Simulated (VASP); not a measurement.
# Vibrations of BiTeBr at several levels of theory

How much do the zone-centre frequencies of BiTeBr depend on the functional? The starting structure is a computed structure from the Materials Project.

Calculated with VASP 6.6.1; Kohn-Sham DFT with plane waves and PAW; LDA, PBEsol, PBE, PBEsol + D3(BJ), r2SCAN and r2SCAN + rVV10.

### 1. Starting point

Symmetry: P3m1, No. 156, trigonal system. Conventional cell: a = 4.310 Å, b = 4.310 Å, c = 6.808 Å, α = 90.00°, β = 90.00°, γ = 120.00°. Nearest to Bi lie 3 Te at 3.03 Å and 3 Br at 3.11 Å. Nearest to Te lie 3 Bi at 3.03 Å. Br has 3 Bi at 3.11 Å nearest. Farther neighbours and most contacts between anions are not listed.

As a file:

```cif
data_structure
_symmetry_space_group_name_H-M 'P3m1'
_symmetry_Int_Tables_number 156
_cell_length_a 4.3096
_cell_length_b 4.3096
_cell_length_c 6.8078
_cell_angle_alpha 90.000
_cell_angle_beta 90.000
_cell_angle_gamma 120.000
_cell_volume 109.50
loop_
_atom_site_label
_atom_site_type_symbol
_atom_site_symmetry_multiplicity
_atom_site_Wyckoff_symbol
_atom_site_fract_x
_atom_site_fract_y
_atom_site_fract_z
_atom_site_occupancy
Bi1 Bi 1 a 0.00000 0.00000 0.00615 1
Te1 Te 1 b 0.33333 0.66667 0.26093 1
Br1 Br 1 c 0.66667 0.33333 0.73292 1
```

### 2. Modes with LDA

LDA, the lowest rung, knows the local density alone. The cell comes from a relaxation at this level, not shown (97.86 Å³).

INCAR

```
SYSTEM = BiTeBr
PREC = Accurate
ENCUT = 450
EDIFF = 1E-08
NELM = 100
ISMEAR = 0
SIGMA = 0.03
LREAL = .FALSE.
ALGO = Normal
GGA = CA
NBANDS = 20
LORBIT = 11
LWAVE = .FALSE.
LCHARG = .FALSE.
KPAR = 2
IBRION = 8
LEPSILON = .TRUE.
ISIF = 2
```

POSCAR

```
BiTeBr
1.0
    4.2332381211      0.0000000000      0.0000000000
   -2.1166190606      3.6660917532      0.0000000000
    0.0000000000      0.0000000000      6.3058169207
Bi Te Br
1 1 1
Direct
    0.0000000000      0.0000000000      0.0065582121
    0.3333333333      0.6666666667      0.2814012277
    0.6666666667      0.3333333333      0.7120405602
```

KPOINTS

```
Automatic mesh
0
Gamma
6 6 4
0 0 0
```

The projector-augmented-wave data sets are Bi_d, Te and Br (LDA family, release 64).

Command:

```
$ mpirun -np 2 vasp_std
```

What it wrote:

```text
[banner, memory and clock lines left out]
running    2 mpi-ranks, on    1 nodes
 distrk:  each k-point on    1 cores,    2 groups
 distr:  one band on    1 cores,    1 groups

 POSCAR found type information on POSCAR BiTeBr
 POSCAR found :  3 types and       3 ions
 LDA part: xc-table for (Slater(with rela. corr.)+CA(PZ))
 , standard interpolation
 POSCAR, INCAR and KPOINTS ok, starting setup
 FFT: planning ... GRIDC
 FFT: planning ... GRID_SOFT
 FFT: planning ... GRID
 WAVECAR not read
 entering main loop
       N       E                     dE             d eps       ncg     rms          rms(c)
DAV:   1     0.216715614662E+03    0.21672E+03   -0.11864E+04   960   0.118E+03
DAV:   2     0.687458587457E+01   -0.20984E+03   -0.20246E+03  1148   0.308E+02
DAV:   3    -0.115813240949E+02   -0.18456E+02   -0.18197E+02  1172   0.102E+02
DAV:   4    -0.121083922221E+02   -0.52707E+00   -0.52647E+00  1108   0.205E+01
DAV:   5    -0.121286666253E+02   -0.20274E-01   -0.20274E-01  1360   0.377E+00    0.595E+00
DAV:   6    -0.118677658200E+02    0.26090E+00   -0.79522E-01  1136   0.513E+00    0.410E+00
DAV:   7    -0.118603493169E+02    0.74165E-02   -0.19144E-01  1160   0.201E+00    0.137E+00
DAV:   8    -0.118572688510E+02    0.30805E-02   -0.16218E-02  1108   0.840E-01    0.464E-01
DAV:   9    -0.118572148591E+02    0.53992E-04   -0.26616E-03  1116   0.326E-01    0.103E-01
DAV:  10    -0.118571888893E+02    0.25970E-04   -0.18127E-04  1312   0.802E-02    0.608E-02
DAV:  11    -0.118571969124E+02   -0.80230E-05   -0.48750E-05  1124   0.343E-02    0.198E-02
DAV:  12    -0.118571960733E+02    0.83906E-06   -0.36718E-06  1204   0.120E-02    0.895E-03
DAV:  13    -0.118571959518E+02    0.12152E-06   -0.13681E-06  1096   0.718E-03    0.164E-03
DAV:  14    -0.118571959504E+02    0.13533E-08   -0.66367E-08  1124   0.175E-03
   1 F= -.11857196E+02 E0= -.11857196E+02  d E =-.203183E-17
 Linear response reoptimize wavefunctions to high precision
DAV:   1    -0.118571959529E+02   -0.24356E-08   -0.57000E-09  1064   0.452E-04
DAV:   2    -0.118571959529E+02   -0.35016E-10   -0.15509E-10   676   0.105E-04
 Linear response G [H, r] |phi>, progress :
  Direction:   1
       N       E                     dE             d eps       ncg     rms
RMM:   1    -0.586646174308E+02   -0.58665E+02    0.11901E+03  1155   0.246E+02
RMM:   2    -0.112490889433E+03   -0.53826E+02   -0.96102E+01  1725   0.525E+01
RMM:   3    -0.113174397756E+03   -0.68351E+00   -0.91633E+00  1806   0.171E+01
RMM:   4    -0.113226294222E+03   -0.51896E-01   -0.51526E-01  1994   0.515E+00
RMM:   5    -0.113232886261E+03   -0.65920E-02   -0.80856E-02  2056   0.164E+00
RMM:   6    -0.113234116211E+03   -0.12300E-02   -0.99107E-03  2067   0.633E-01
RMM:   7    -0.113235201134E+03   -0.10849E-02   -0.87870E-03  2119   0.275E-01
RMM:   8    -0.113234618118E+03    0.58302E-03    0.20750E-03  2170   0.121E-01
RMM:   9    -0.113234676369E+03   -0.58252E-04   -0.88812E-06  2206   0.435E-02
RMM:  10    -0.113234669516E+03    0.68532E-05   -0.76341E-04  2214   0.176E-02
RMM:  11    -0.113234677669E+03   -0.81528E-05    0.41115E-04  2157   0.831E-03
RMM:  12    -0.113234675274E+03    0.23953E-05   -0.47651E-04  2046   0.483E-03
RMM:  13    -0.113234674220E+03    0.10538E-05   -0.13931E-04  1965   0.337E-03
RMM:  14    -0.113234678956E+03   -0.47362E-05   -0.27726E-04  1901   0.266E-03
RMM:  15    -0.113234679325E+03   -0.36869E-06   -0.34372E-04  1840   0.240E-03
RMM:  16    -0.113234679675E+03   -0.35022E-06   -0.20226E-04  1807   0.231E-03
RMM:  17    -0.113234679438E+03    0.23722E-06   -0.25317E-04  1782   0.225E-03
RMM:  18    -0.113234679578E+03   -0.14032E-06   -0.17306E-04  1773   0.224E-03
 Linear response G [H, r] |phi>, progress :
  Direction:   2
       N       E                     dE             d eps       ncg     rms
RMM:   1    -0.576596126459E+02   -0.57660E+02    0.11878E+03  1149   0.245E+02
RMM:   2    -0.112083827464E+03   -0.54424E+02   -0.96616E+01  1712   0.520E+01
RMM:   3    -0.112613186458E+03   -0.52936E+00   -0.89979E+00  1789   0.169E+01
RMM:   4    -0.112681000173E+03   -0.67814E-01   -0.57563E-01  2006   0.511E+00
RMM:   5    -0.112674911718E+03    0.60885E-02   -0.52113E-02  2046   0.156E+00
RMM:   6    -0.112679516078E+03   -0.46044E-02   -0.28468E-02  2075   0.628E-01
RMM:   7    -0.112679733899E+03   -0.21782E-03   -0.18694E-02  2126   0.273E-01
RMM:   8    -0.112679030342E+03    0.70356E-03    0.20525E-03  2168   0.124E-01
RMM:   9    -0.112678230032E+03    0.80031E-03   -0.12606E-03  2216   0.569E-02
RMM:  10    -0.112678253590E+03   -0.23559E-04    0.10745E-03  2238   0.214E-02
RMM:  11    -0.112678193267E+03    0.60324E-04    0.35719E-04  2167   0.101E-02
RMM:  12    -0.112678227562E+03   -0.34296E-04    0.11013E-04  2057   0.552E-03
RMM:  13    -0.112678212251E+03    0.15311E-04    0.43916E-04  2003   0.362E-03
RMM:  14    -0.112678209676E+03    0.25757E-05    0.44282E-05  1919   0.279E-03
RMM:  15    -0.112678199169E+03    0.10507E-04    0.21548E-04  1837   0.240E-03
RMM:  16    -0.112678205336E+03   -0.61677E-05    0.61395E-05  1791   0.225E-03
RMM:  17    -0.112678200187E+03    0.51498E-05    0.57324E-05  1792   0.217E-03
RMM:  18    -0.112678206540E+03   -0.63534E-05    0.49937E-05  1785   0.212E-03
RMM:  19    -0.112678203210E+03    0.33304E-05    0.96603E-06  1770   0.208E-03
 Linear response G [H, r] |phi>, progress :
[...]
RMM:  15    -0.354132374128E+00   -0.19293E-08    0.74197E-10  1914   0.716E-05    0.160E-06
 first order change of Fermi-energy  -0.75152E+00
 force on displaced ion       1 direction 3 :   0.000  -0.000  -9.202
 Born effective charge ion    1 direction 3 :  -0.000   0.000   1.724
 Linear response progress:
  Degree of freedom:   3/  6
       N       E                     dE             d eps       ncg     rms          rms(c)
RMM:   1    -0.470918640814E-01   -0.47092E-01    0.26167E-02  6854   0.893E-01
RMM:   2    -0.465912451516E-01    0.50062E-03   -0.14268E-03  5138   0.222E-01    0.560E-02
RMM:   3    -0.466308571571E-01   -0.39612E-04   -0.24886E-04  6127   0.818E-02    0.407E-02
RMM:   4    -0.466492033832E-01   -0.18346E-04   -0.27650E-05  6058   0.335E-02    0.101E-02
RMM:   5    -0.466548453914E-01   -0.56420E-05   -0.43523E-06  6374   0.112E-02    0.300E-03
RMM:   6    -0.466474934347E-01    0.73520E-05   -0.30943E-07  5878   0.345E-03    0.439E-04
RMM:   7    -0.466476534080E-01   -0.15997E-06   -0.11449E-07  6044   0.115E-03    0.289E-04
RMM:   8    -0.466472865783E-01    0.36683E-06    0.86994E-08  6155   0.476E-04    0.578E-05
RMM:   9    -0.466473519727E-01   -0.65394E-07    0.26912E-07  6540   0.160E-04    0.329E-05
RMM:  10    -0.466473367530E-01    0.15220E-07    0.32329E-08  6192   0.644E-05    0.398E-06
RMM:  11    -0.466473408633E-01   -0.41103E-08   -0.27267E-08  6442   0.336E-05    0.172E-06
 first order change of Fermi-energy  -0.98164E-06
 force on displaced ion       2 direction 1 :  -4.505  -0.002   0.000
 Born effective charge ion    2 direction 1 :  -2.046   0.001   0.000
 Linear response progress:
  Degree of freedom:   4/  6
       N       E                     dE             d eps       ncg     rms          rms(c)
RMM:   1    -0.594373375837E-01   -0.59437E-01    0.32051E-02  2121   0.967E-01
RMM:   2    -0.585743016862E-01    0.86304E-03   -0.18053E-03  1717   0.209E-01    0.708E-02
RMM:   3    -0.583807107199E-01    0.19359E-03   -0.27866E-04  1882   0.970E-02    0.572E-02
RMM:   4    -0.583093670045E-01    0.71344E-04   -0.39988E-05  1890   0.355E-02    0.356E-02
RMM:   5    -0.582569846110E-01    0.52382E-04   -0.21849E-05  1783   0.229E-02    0.807E-03
RMM:   6    -0.582582933569E-01   -0.13087E-05   -0.10151E-06  1777   0.663E-03    0.520E-03
RMM:   7    -0.582566353461E-01    0.16580E-05   -0.25122E-07  1858   0.267E-03    0.109E-03
RMM:   8    -0.582570970998E-01   -0.46175E-06   -0.25015E-07  1792   0.103E-03    0.328E-04
RMM:   9    -0.582569887245E-01    0.10838E-06   -0.74710E-07  1882   0.491E-04    0.186E-04
RMM:  10    -0.582570724410E-01   -0.83717E-07   -0.19111E-07  2026   0.181E-04    0.123E-04
RMM:  11    -0.582571575705E-01   -0.85129E-07   -0.17340E-07  1906   0.931E-05    0.115E-05
RMM:  12    -0.582571565716E-01    0.99892E-09   -0.14187E-07  1904   0.354E-05    0.159E-05
RMM:  13    -0.582571655368E-01   -0.89653E-08   -0.33991E-08  2002   0.223E-05    0.468E-06
 first order change of Fermi-energy   0.12854E+01
 force on displaced ion       2 direction 3 :   0.000  -0.000  -7.475
 Born effective charge ion    2 direction 3 :   0.000  -0.000   0.344
 Linear response progress:
  Degree of freedom:   5/  6
       N       E                     dE             d eps       ncg     rms          rms(c)
RMM:   1    -0.139969039600E+00   -0.13997E+00    0.10757E-01  6889   0.159E+00
RMM:   2    -0.138938267265E+00    0.10308E-02   -0.18385E-03  5056   0.280E-01    0.466E-02
RMM:   3    -0.139171756394E+00   -0.23349E-03   -0.15385E-04  5851   0.897E-02    0.243E-02
RMM:   4    -0.139411753905E+00   -0.24000E-03   -0.58531E-05  5834   0.412E-02    0.483E-03
RMM:   5    -0.139411616485E+00    0.13742E-06   -0.44720E-06  6193   0.148E-02    0.250E-03
RMM:   6    -0.139404970669E+00    0.66458E-05   -0.11542E-06  6048   0.533E-03    0.376E-04
RMM:   7    -0.139406163073E+00   -0.11924E-05   -0.12262E-07  6423   0.245E-03    0.149E-04
RMM:   8    -0.139406265993E+00   -0.10292E-06    0.10541E-06  6115   0.788E-04    0.337E-05
RMM:   9    -0.139406199285E+00    0.66708E-07    0.92368E-07  6209   0.294E-04    0.274E-05
RMM:  10    -0.139406137416E+00    0.61869E-07   -0.10071E-07  6348   0.120E-04    0.634E-06
RMM:  11    -0.139406169168E+00   -0.31752E-07    0.11950E-08  6512   0.593E-05    0.184E-06
RMM:  12    -0.139406181507E+00   -0.12340E-07   -0.96259E-09  6191   0.446E-05    0.780E-07
RMM:  13    -0.139406184713E+00   -0.32059E-08   -0.15554E-08  4943   0.372E-05    0.419E-07
 first order change of Fermi-energy  -0.30145E-05
 force on displaced ion       3 direction 1 :  -1.689  -0.000  -0.000
 Born effective charge ion    3 direction 1 :  -3.040  -0.000  -0.000
 Linear response progress:
  Degree of freedom:   6/  6
       N       E                     dE             d eps       ncg     rms          rms(c)
RMM:   1    -0.156258132356E+00   -0.15626E+00    0.11814E-01  2083   0.161E+00
RMM:   2    -0.155315814658E+00    0.94232E-03   -0.15103E-03  1692   0.289E-01    0.854E-02
RMM:   3    -0.155495258978E+00   -0.17944E-03   -0.28993E-04  1839   0.101E-01    0.544E-02
RMM:   4    -0.155619767528E+00   -0.12451E-03   -0.64958E-05  1755   0.436E-02    0.294E-02
RMM:   5    -0.155689646439E+00   -0.69879E-04   -0.11271E-05  1821   0.200E-02    0.593E-03
RMM:   6    -0.155680276107E+00    0.93703E-05   -0.14177E-06  1890   0.750E-03    0.279E-03
RMM:   7    -0.155669781187E+00    0.10495E-04   -0.36420E-07  1828   0.350E-03    0.419E-04
RMM:   8    -0.155671652645E+00   -0.18715E-05   -0.31803E-07  1891   0.138E-03    0.305E-04
RMM:   9    -0.155671743294E+00   -0.90649E-07    0.63772E-07  1795   0.571E-04    0.781E-05
RMM:  10    -0.155671485737E+00    0.25756E-06    0.82437E-07  2027   0.176E-04    0.284E-05
RMM:  11    -0.155671491612E+00   -0.58750E-08   -0.20641E-07  1907   0.888E-05    0.638E-06
RMM:  12    -0.155671480808E+00    0.10804E-07   -0.19378E-07  2056   0.563E-05    0.264E-06
RMM:  13    -0.155671491752E+00   -0.10944E-07   -0.12084E-07  1943   0.428E-05    0.163E-06
RMM:  14    -0.155671485006E+00    0.67460E-08   -0.10953E-07  1738   0.401E-05    0.598E-07
RMM:  15    -0.155671486946E+00   -0.19397E-08   -0.10543E-07  1240   0.383E-05    0.106E-07
RMM:  16    -0.155671477467E+00    0.94789E-08   -0.10832E-07  1157   0.381E-05    0.638E-08
 first order change of Fermi-energy  -0.53392E+00
 force on displaced ion       3 direction 3 :   0.000   0.000  -2.989
 Born effective charge ion    3 direction 3 :  -0.000  -0.000  -2.111
 Born effective charges drift removed
 Linear response finished
```

It took 5.5 min on 2 MPI ranks of Intel Xeon 6975P-C (Granite Rapids), shared host; peak memory 1 GiB; 11 min of CPU time.

The logs omit lines about the potential files and the build; timing stands in the text.

[end of part 1 of 3]

[Lines on the potential files, build, host, timing and source positions are cut from VASP's logs without a mark.]

[Logs are printed without paths, hosts, clocks, repeated set-up lines and the standing remarks that a program may print on its own settings, such as how far it seeks lower states.]

[Hosts, paths, dates, database ids (printed as entryN), source tags and the programs' standing remarks are cut or masked in the printed files.]
